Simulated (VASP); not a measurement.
# LaS (Fm-3m) in VASP: further runs

Runs on LaS. Level: PBEsol. Tasks: relaxation of cell and atoms, single point.

Everything below comes from runs of VASP 6.6.1. Logs are shortened: lines on timing, memory, paths and dates and some standing lists are left out, and cuts for length are marked.

## Step 1: The cell of the first run

Symmetry: Fm-3m, No. 225, cubic system. The conventional cell has a = 5.805 Å, b = 5.805 Å, c = 5.805 Å, α = 90.00°, β = 90.00°, γ = 90.00°. Within 3.8 Å of La (site symmetry m-3m) lie 6 S at 2.90 Å. S (site symmetry m-3m) has 6 La at 2.90 Å within 3.8 Å.

## Step 2: Relaxation of cell and atoms, PBEsol

INCAR

```
SYSTEM = LaS
  ALGO = Normal
  EDIFF = 1E-7
  EDIFFG = -0.001
  ENCUT = 500
  GGA = PS
  GGA_COMPAT = .FALSE.
  IBRION = 2
  ISIF = 3
  ISMEAR = -1
  LASPH = .TRUE.
  LCHARG = .FALSE.
  LMAXMIX = 6
  LREAL = .FALSE.
  LWAVE = .FALSE.
  NELM = 200
  NELMIN = 4
  NSW = 80
  PREC = Accurate
  SIGMA = 0.15
```

KPOINTS

```
k-points
0
G
  12 12 12
  0 0 0
```

POSCAR

```
LaS
1.0
    0.0000000000      2.9026115334      2.9026115334
    2.9026115334      0.0000000000      2.9026115334
    2.9026115334      2.9026115334      0.0000000000
La S
1 1
Direct
    0.0000000000      0.0000000000      0.0000000000
    0.5000000000      0.5000000000      0.5000000000
```

Potentials or basis: VASP PAW PBE potentials, release 64 (La, S).

On the command line:

```sh
$ cat potpaw_PBE.64/La/POTCAR potpaw_PBE.64/S/POTCAR > POTCAR
$ mpirun -np 1 vasp_std > vasp.out
```

OUTCAR:

```text
SYSTEM = LaS
   EDIFF = 1E-7
   EDIFFG = -0.001
   ENCUT = 500
   GGA = PS
   IBRION = 2
   ISIF = 3
   ISMEAR = -1
   LASPH = .TRUE.
   LREAL = .FALSE.
   NELM = 200
   NELMIN = 4
   NSW = 80
   PREC = Accurate

 ion  position               nearest neighbor table
   1  0.000  0.000  0.000-   2 2.90   2 2.90   2 2.90   2 2.90   2 2.90   2 2.90
   2  0.500  0.500  0.500-   1 2.90   1 2.90   1 2.90   1 2.90   1 2.90   1 2.90

  LATTYP: Found a face centered cubic cell.
 ALAT       =     5.8052230668

  Lattice vectors:

 A1 = (   0.0000000000,   2.9026115334,   2.9026115334)
 A2 = (   2.9026115334,   0.0000000000,   2.9026115334)
 A3 = (   2.9026115334,   2.9026115334,   0.0000000000)

Analysis of symmetry for initial positions (statically):
=====================================================================
 Subroutine PRICEL returns:
 Original cell was already a primitive cell.

 Routine SETGRP: Setting up the symmetry group for a
 face centered cubic supercell.

 Subroutine GETGRP returns: Found 48 space group operations
 (whereof 48 operations were pure point group operations)
 out of a pool of 48 trial point group operations.

The static configuration has the point symmetry O_h .

Analysis of symmetry for dynamics (positions and initial velocities):
=====================================================================
 Subroutine PRICEL returns:
 Original cell was already a primitive cell.

 Routine SETGRP: Setting up the symmetry group for a
 face centered cubic supercell.

 Subroutine GETGRP returns: Found 48 space group operations
 (whereof 48 operations were pure point group operations)
 out of a pool of 48 trial point group operations.

The dynamic configuration has the point symmetry O_h .

 Subroutine INISYM returns: Found 48 space group operations
 (whereof 48 operations are pure point group operations),
 and found     1 'primitive' translations

----------------------------------------------------------------------------------------

                                     Primitive cell

  volume of cell :      48.9099

  direct lattice vectors                    reciprocal lattice vectors
     0.000000000  2.902611533  2.902611533    -0.172258669  0.172258669  0.172258669
     2.902611533  0.000000000  2.902611533     0.172258669 -0.172258669  0.172258669
     2.902611533  2.902611533  0.000000000     0.172258669  0.172258669 -0.172258669

  length of vectors
     4.104912597  4.104912597  4.104912597     0.298360767  0.298360767  0.298360767

  position of ions in fractional coordinates (direct lattice)
     0.000000000  0.000000000  0.000000000
     0.500000000  0.500000000  0.500000000

  ion indices of the primitive-cell ions
   primitive index   ion index
                 1           1
                 2           2

----------------------------------------------------------------------------------------

 KPOINTS: k-points

Automatic generation of k-mesh.
 Grid dimensions read from file:
 generate k-points for:   12   12   12

 Generating k-lattice:

  Cartesian coordinates                     Fractional coordinates (reciprocal lattice)
    -0.014354889  0.014354889  0.014354889     0.083333333  0.000000000  0.000000000
     0.014354889 -0.014354889  0.014354889     0.000000000  0.083333333  0.000000000
     0.014354889  0.014354889 -0.014354889     0.000000000  0.000000000  0.083333333

  Length of vectors
     0.024863397  0.024863397  0.024863397

  Shift w.r.t. Gamma in fractional coordinates (k-lattice)
     0.000000000  0.000000000  0.000000000

 Subroutine IBZKPT returns following result:
 ===========================================

 Found     72 irreducible k-points:

 Following reciprocal coordinates:
            Coordinates               Weight
  0.000000  0.000000  0.000000      1.000000
  0.083333  0.000000  0.000000      8.000000
  0.166667  0.000000  0.000000      8.000000
  0.250000  0.000000  0.000000      8.000000
  0.333333  0.000000  0.000000      8.000000
  0.416667  0.000000  0.000000      8.000000
[... 16 lines left out ...]
  0.500000  0.166667  0.000000     24.000000
 -0.416667  0.166667  0.000000     24.000000
 [... further k-points ...]
   k-points           NKPTS =     72   k-points in BZ     NKDIM =     72   number of bands    NBANDS=     12
   number of dos      NEDOS =    301   number of ions     NIONS =      2
   total plane-waves  NPLWV =  27000
   dimension x,y,z NGX =    30 NGY =   30 NGZ =   30
   dimension x,y,z NGXF=    60 NGYF=   60 NGZF=   60
   ions per type =               1   1
   NGX,Y,Z   is equivalent  to a cutoff of  12.15, 12.15, 12.15 a.u.
   NGXF,Y,Z  is equivalent  to a cutoff of  24.30, 24.30, 24.30 a.u.
 SYSTEM =  LaS
   PREC   = accura    normal or accurate (medium, high low for compatibility)
   ISTART =      0    job   : 0-new  1-cont  2-samecut
   ICHARG =      2    charge: 1-file 2-atom 10-const
   ISPIN  =      1    spin polarized calculation?
   LNONCOLLINEAR =      F non collinear calculations
   LSORBIT =      F    spin-orbit coupling
   LASPH  =      T    aspherical Exc in radial PAW
   ENCUT  =  500.0 eV  36.75 Ry    6.06 a.u.   7.48  7.48  7.48*2*pi/ulx,y,z
   NELM   =    200;   NELMIN=  4; NELMDL= -5     # of ELM steps
   EDIFF  = 0.1E-06   stopping-criterion for ELM
   LREAL  =      F    real-space projection
   EDIFFG = -.1E-02   stopping-criterion for IOM
   NSW    =     80    number of steps for IOM
   IBRION =      2    ionic relax: 0-MD 1-quasi-New 2-CG
   NFREE  =      1    steps in history (QN), initial steepest desc. (CG)
   ISIF   =      3    stress and relaxation
   ISYM   =      2    0-nonsym 1-usesym 2-fastsym
   POTIM  = 0.5000    time-step for ionic-motion
   TEBEG  =    0.0;   TEEND  =   0.0 temperature during run
   PSTRESS=    0.0 pullay stress
   NELECT =      17.0000    total number of electrons
   NUPDOWN=      -1.0000    fix difference up-down
   EMIN   =  10.00;   EMAX   =-10.00  energy-range for DOS
   EFERMI =   0.00;   METHOD = LEGACY
   ISMEAR =    -1;   SIGMA  =   0.15  broadening in eV -4-tet -1-fermi 0-gaus
   EFERMI_NEDOS =   21; number of points for ismear=-14 and -15
   IALGO  =     38    algorithm
   IMIX   =      4    mixing-type and parameters
     AMIX     =   0.40;   BMIX     =  1.00
     AMIX_MAG =   1.60;   BMIX_MAG =  1.00
  volume/ion in A,a.u.               =      24.45       165.03
  Fermi-wavevector in a.u.,A,eV,Ry     =   1.151045  2.175159 18.026415  1.324904
  Thomas-Fermi vector in A             =   2.287705
   LORBIT       =      0    0 simple, 1 ext, 2 COOP (PROOUT), +10 PAW based schemes
   GGA     = PS    functional components
   LHFCALC =     F    Hartree Fock is set to
   AEXX    =    0.0000 exact exchange contribution
   IVDW    =     0    specifies the selected vdW correction
   LEPSILON=     F    determine dielectric tensor
   LRPA    =     F    only Hartree local field effects (RPA)
 conjugate gradient relaxation of ions
 non-spin polarized calculation
  energy-cutoff  :      500.00
  volume of cell :       48.91
 maximum number of plane-waves:      1258
 NGX is ok and might be reduce to    30
   NGX = 15   NGY = 15   NGZ = 15

--------------------------------------- Ionic step        1  -------------------------------------------

 number of electron      16.9999999 magnetization

 Free energy of the ion-electron system (eV)
  ---------------------------------------------------
  ext. energy  EPLUGINS =         0.00000000
  ---------------------------------------------------
  free energy    TOTEN  =       -14.23954278 eV

  energy without entropy =      -14.16423443  energy(sigma->0) =      -14.20188861

------------------------ aborting loop because EDIFF is reached ----------------------------------------

  FORCE on cell =-STRESS in cart. coord.  units (eV):
  Direction    XX          YY          ZZ          XY          YZ          ZX
  --------------------------------------------------------------------------------------
  -------------------------------------------------------------------------------------
  Total        0.0161434      0.0161434      0.0161434      0.0000000      0.0000000      0.0000000
  in kB        0.5288220      0.5288220      0.5288220      0.0000000      0.0000000      0.0000000
  external PRESSURE =       0.5288220 kB  Pullay stress =       0.0000000 kB

 VOLUME and BASIS-vectors are now :
 -----------------------------------------------------------------------------
  energy-cutoff  :      500.00
  volume of cell :       48.91
      direct lattice vectors                 reciprocal lattice vectors
     0.000000000  2.902611533  2.902611533    -0.172258669  0.172258669  0.172258669
     2.902611533  0.000000000  2.902611533     0.172258669 -0.172258669  0.172258669
     2.902611533  2.902611533  0.000000000     0.172258669  0.172258669 -0.172258669
[... 37 lines left out ...]
 POSITION                                       TOTAL-FORCE (eV/Angst)
 -----------------------------------------------------------------------------------
      2.90374      0.00000      2.90374         0.000000      0.000000     -0.000000
      2.90374      2.90374      2.90374        -0.000000      0.000000      0.000000
 -----------------------------------------------------------------------------------
    total drift:                               -0.000000      0.000000      0.000000

  FREE ENERGIE OF THE ION-ELECTRON SYSTEM (eV)
  ---------------------------------------------------
  free  energy   TOTEN  =       -14.2395444204 eV

  energy  without entropy=      -14.1641150917  energy(sigma->0) =      -14.20182976

--------------------------------------- Ionic step        3  -------------------------------------------

 number of electron      16.9999999 magnetization

 Free energy of the ion-electron system (eV)
  ---------------------------------------------------
  ext. energy  EPLUGINS =         0.00000000
  ---------------------------------------------------
  free energy    TOTEN  =       -14.23954822 eV

  energy without entropy =      -14.16417141  energy(sigma->0) =      -14.20185981

 E-fermi :   8.9899     XC(G=0): -10.3495

 val. band max:        8.9679398143   @ k =  -0.1667   0.2500   0.0833
 cond. band min:       9.0129534046   @ k =  -0.3333   0.4167   0.1667
 fundamental gap:      0.0450135903
 Fermi energy:         8.9898881042

 k-point     1 :       0.0000    0.0000    0.0000
  band No.  band energies     occupation
      1     -23.9087      2.00000
      2      -7.4160      2.00000
      3      -7.4160      2.00000
      4      -7.4160      2.00000
      5      -4.8820      2.00000
      6       5.7881      2.00000
      7       5.7881      2.00000
      8       5.7881      2.00000
      9       9.1806      0.43799
     10       9.1806      0.43799
     11       9.1806      0.43799
     12      10.1937      0.00065

 k-point     2 :       0.0833    0.0000    0.0000
  band No.  band energies     occupation
      1     -23.9029      2.00000
      2      -7.5532      2.00000
      3      -7.4203      2.00000
      4      -7.4203      2.00000
      5      -4.7278      2.00000
      6       5.5330      2.00000
      7       5.6308      2.00000
      8       5.6308      2.00000
      9       9.1459      0.52233
     10       9.2873      0.24208
     11       9.2873      0.24208
     12      10.3839      0.00018
[... 316 lines left out ...]
 k-point    24 :      -0.4167    0.1667    0.0000
  band No.  band energies     occupation
      1     -23.8124      2.00000
      2      -8.6229      2.00000
      3      -7.6623      2.00000
      4      -7.5150      2.00000
      5      -3.5226      2.00000
      6       3.5925      2.00000
      7       4.3836      2.00000
      8       4.6835      2.00000
      9      10.0267      0.00199
     10      10.3925      0.00017
     11      10.6450      0.00003
     12      10.9882      0.00000

 [... further k-points ...]

------------------------ aborting loop because EDIFF is reached ----------------------------------------

  FORCE on cell =-STRESS in cart. coord.  units (eV):
  Direction    XX          YY          ZZ          XY          YZ          ZX
  --------------------------------------------------------------------------------------
  -------------------------------------------------------------------------------------
  Total       -0.0000797     -0.0000797     -0.0000797     -0.0000000      0.0000000     -0.0000000
  in kB       -0.0026084     -0.0026084     -0.0026084     -0.0000000      0.0000000     -0.0000000
  external PRESSURE =      -0.0026084 kB  Pullay stress =       0.0000000 kB

 VOLUME and BASIS-vectors are now :
 -----------------------------------------------------------------------------
  energy-cutoff  :      500.00
  volume of cell :       48.94
      direct lattice vectors                 reciprocal lattice vectors
     0.000000000  2.903235909  2.903235909    -0.172221623  0.172221623  0.172221623
     2.903235909  0.000000000  2.903235909     0.172221623 -0.172221623  0.172221623
     2.903235909  2.903235909 -0.000000000     0.172221623  0.172221623 -0.172221623

 POSITION                                       TOTAL-FORCE (eV/Angst)
 -----------------------------------------------------------------------------------
      0.00000      0.00000      0.00000        -0.000000     -0.000000     -0.000000
      2.90324      2.90324      2.90324         0.000000      0.000000      0.000000
 -----------------------------------------------------------------------------------
    total drift:                               -0.000000      0.000000      0.000000

  FREE ENERGIE OF THE ION-ELECTRON SYSTEM (eV)
  ---------------------------------------------------
  free  energy   TOTEN  =       -14.2395482151 eV

  energy  without entropy=      -14.1641714126  energy(sigma->0) =      -14.20185981

 reached required accuracy - stopping structural energy minimisation
```

It took 64 s on 1 thread of Intel Xeon (Emerald Rapids), shared host; peak memory 0.22 GiB.

What came out:

| Quantity | Value |
| --- | --- |
| Free energy | -14.2395 eV |
| Relaxed volume | 24.47 Å³/atom |
| Relaxed cell | a = 4.106 Å, b = 4.106 Å, c = 4.106 Å, α = 60.00°, β = 60.00°, γ = 60.00° |
| Space group after relaxing (to 0.1 Å) | Fm-3m (No. 225) |
| Energy gained by relaxing | 0.0 meV/atom |
| Ionic steps | 3 |
| Pressure after relaxing | 0.0 GPa |
| Band gap on the k mesh | zero (an odd number of electrons rules out a gap without spin polarisation) |

Final structure:
```xyz
2
Lattice="0.0000 2.9032 2.9032 2.9032 0.0000 2.9032 2.9032 2.9032 0.0000" Properties=species:S:1:pos:R:3 pbc="T T T"
La    0.0000    0.0000    0.0000
S     2.9032    2.9032    2.9032
```

Caveat: the PAW data sets were made with another functional, which shifts forces and pressure a little; spin-orbit coupling is left out, which moves the levels of the heavy elements; an odd number of electrons without spin polarisation forces a metal; a magnetic or distorted state may lie lower.

## Step 3: Single point, PBEsol

INCAR

```
ALGO = Normal ; EDIFF = 1E-6
ENCUT = 500 ; GGA = PS
GGA_COMPAT = False ; ISIF = 2
ISMEAR = 0 ; LASPH = True
LCHARG = False ; LMAXMIX = 6
LREAL = False ; LWAVE = False
NBANDS = 16 ; NELM = 200
PREC = Accurate ; SIGMA = 0.1
```

KPOINTS

```
k-points
0
Gamma
  12 12 12
```

POSCAR

```
LaS
1.0
    0.0000000000      2.9026115333      2.9026115333
    2.9026115333      0.0000000000      2.9026115333
    2.9026115333      2.9026115333      0.0000000000
La S
1 1
Direct
    0.0000000000      0.0000000000      0.0000000000
    0.5000000000      0.5000000000      0.5000000000
```

Potentials or basis: VASP PAW PBE potentials, release 64 (La, S).

On the command line:

```sh
$ cat potpaw_PBE.64/La/POTCAR potpaw_PBE.64/S/POTCAR > POTCAR
$ mpirun -np 1 vasp_std > vasp.out
```

Wall time 71 s (1 thread of Intel Xeon 8481C, shared host); peak memory 0.22 GiB.

It converged, with:

| Quantity | Value |
| --- | --- |
| Free energy | -14.2047 eV |
| Pressure | -0.1 GPa |
| Band gap on the k mesh | zero (an odd number of electrons rules out a gap without spin polarisation) |

Levels at points of the mesh, in eV from the Fermi level:
```tsv
k point	band 5	band 6	band 7	band 8	band 9	band 10	band 11	band 12
(0.00, 0.00, 0.00)	-13.89	-3.22	-3.22	-3.22	0.17	0.17	0.17	1.18
(0.50, 0.00, 0.00)	-12.22	-5.81	-4.78	-4.78	1.23	1.68	1.68	2.07
(0.50, 0.50, 0.00)	-13.79	-3.58	-3.24	-3.24	-1.96	1.88	1.90	2.03
```

Caveat: the PAW data sets were made with another functional, which shifts forces and pressure a little; spin-orbit coupling is left out, which moves the levels of the heavy elements; an odd number of electrons without spin polarisation forces a metal; a magnetic or distorted state may lie lower.

## Step 4: Single point, PBEsol

INCAR

```
SYSTEM = LaS
PREC = Accurate
ENCUT = 500
EDIFF = 1E-6
ISMEAR = -1
SIGMA = 0.15
LREAL = .FALSE.
LASPH = .TRUE.
NELM = 200
ALGO = Normal
ISIF = 2
LWAVE = .FALSE.
LCHARG = .FALSE.
GGA = PS
NBANDS = 16
GGA_COMPAT = .FALSE.
LMAXMIX = 6
```

KPOINTS

```
Automatic mesh
0
G
  12 12 12
  0 0 0
```

POSCAR

```
LaS
1.0
    0.0000000000      2.9044511083      2.9044511083
    2.9044511083      0.0000000000      2.9044511083
    2.9044511083      2.9044511083      0.0000000000
La S
1 1
Direct
    0.0000000000      0.0000000000      0.0000000000
    0.5000000000      0.5000000000      0.5000000000
```

On the command line:

```sh
$ cat potpaw_PBE.64/La/POTCAR potpaw_PBE.64/S/POTCAR > POTCAR
$ mpirun -np 1 vasp_std > vasp.out
```

Run time: 49 s. Hardware: 1 thread of Intel Xeon 8481C, shared host; peak memory 0.22 GiB.

Results (log left out):

* Free energy: -14.2396 eV
* Pressure: -0.1 GPa
* Band gap on the k mesh: zero (an odd number of electrons rules out a gap without spin polarisation)

Levels at points of the mesh, in eV from the Fermi level:
| k point | band 6 | band 7 | band 8 | band 9 | band 10 | band 11 |
| --- | --- | --- | --- | --- | --- | --- |
| (0.00, 0.00, 0.00) | -3.20 | -3.20 | -3.20 | 0.19 | 0.19 | 0.19 |
| (0.50, 0.00, 0.00) | -5.79 | -4.76 | -4.76 | 1.26 | 1.71 | 1.71 |
| (0.50, 0.50, 0.00) | -3.57 | -3.23 | -3.23 | -1.94 | 1.91 | 1.93 |

Caveat: the PAW data sets were made with another functional, which shifts forces and pressure a little; spin-orbit coupling is left out, which moves the levels of the heavy elements; an odd number of electrons without spin polarisation forces a metal; a magnetic or distorted state may lie lower.

## Step 5: The runs side by side

| task | cell | smearing | gap on the mesh (eV) | pressure (GPa) |
| --- | --- | --- | --- | --- |
| relaxation of cell and atoms | relaxed from a = 4.105 Å, angles 60.0°, 2 atoms | fermi-dirac 0.15 eV | none | 0.0 |
| single point | a = 4.105 Å, angles 60.0°, 2 atoms | gaussian 0.1 eV | none | -0.1 |
| single point | a = 4.108 Å, angles 60.0°, 2 atoms | fermi-dirac 0.15 eV | none | -0.1 |

Alike in all rows: level PBEsol; potentials or basis VASP PAW PBE potentials, release 64 (La, S); no spin polarisation; k mesh 12 × 12 × 12; cutoff (eV) 500.

Caveats: the PAW data sets were made with another functional, which shifts forces and pressure a little; spin-orbit coupling is left out, which moves the levels of the heavy elements; an odd number of electrons without spin polarisation forces a metal; a magnetic or distorted state may lie lower.

Absolute energies hang on the potentials; compare differences alone.

The gap in the log of VASP goes by the Fermi energy; the results here count the filled bands.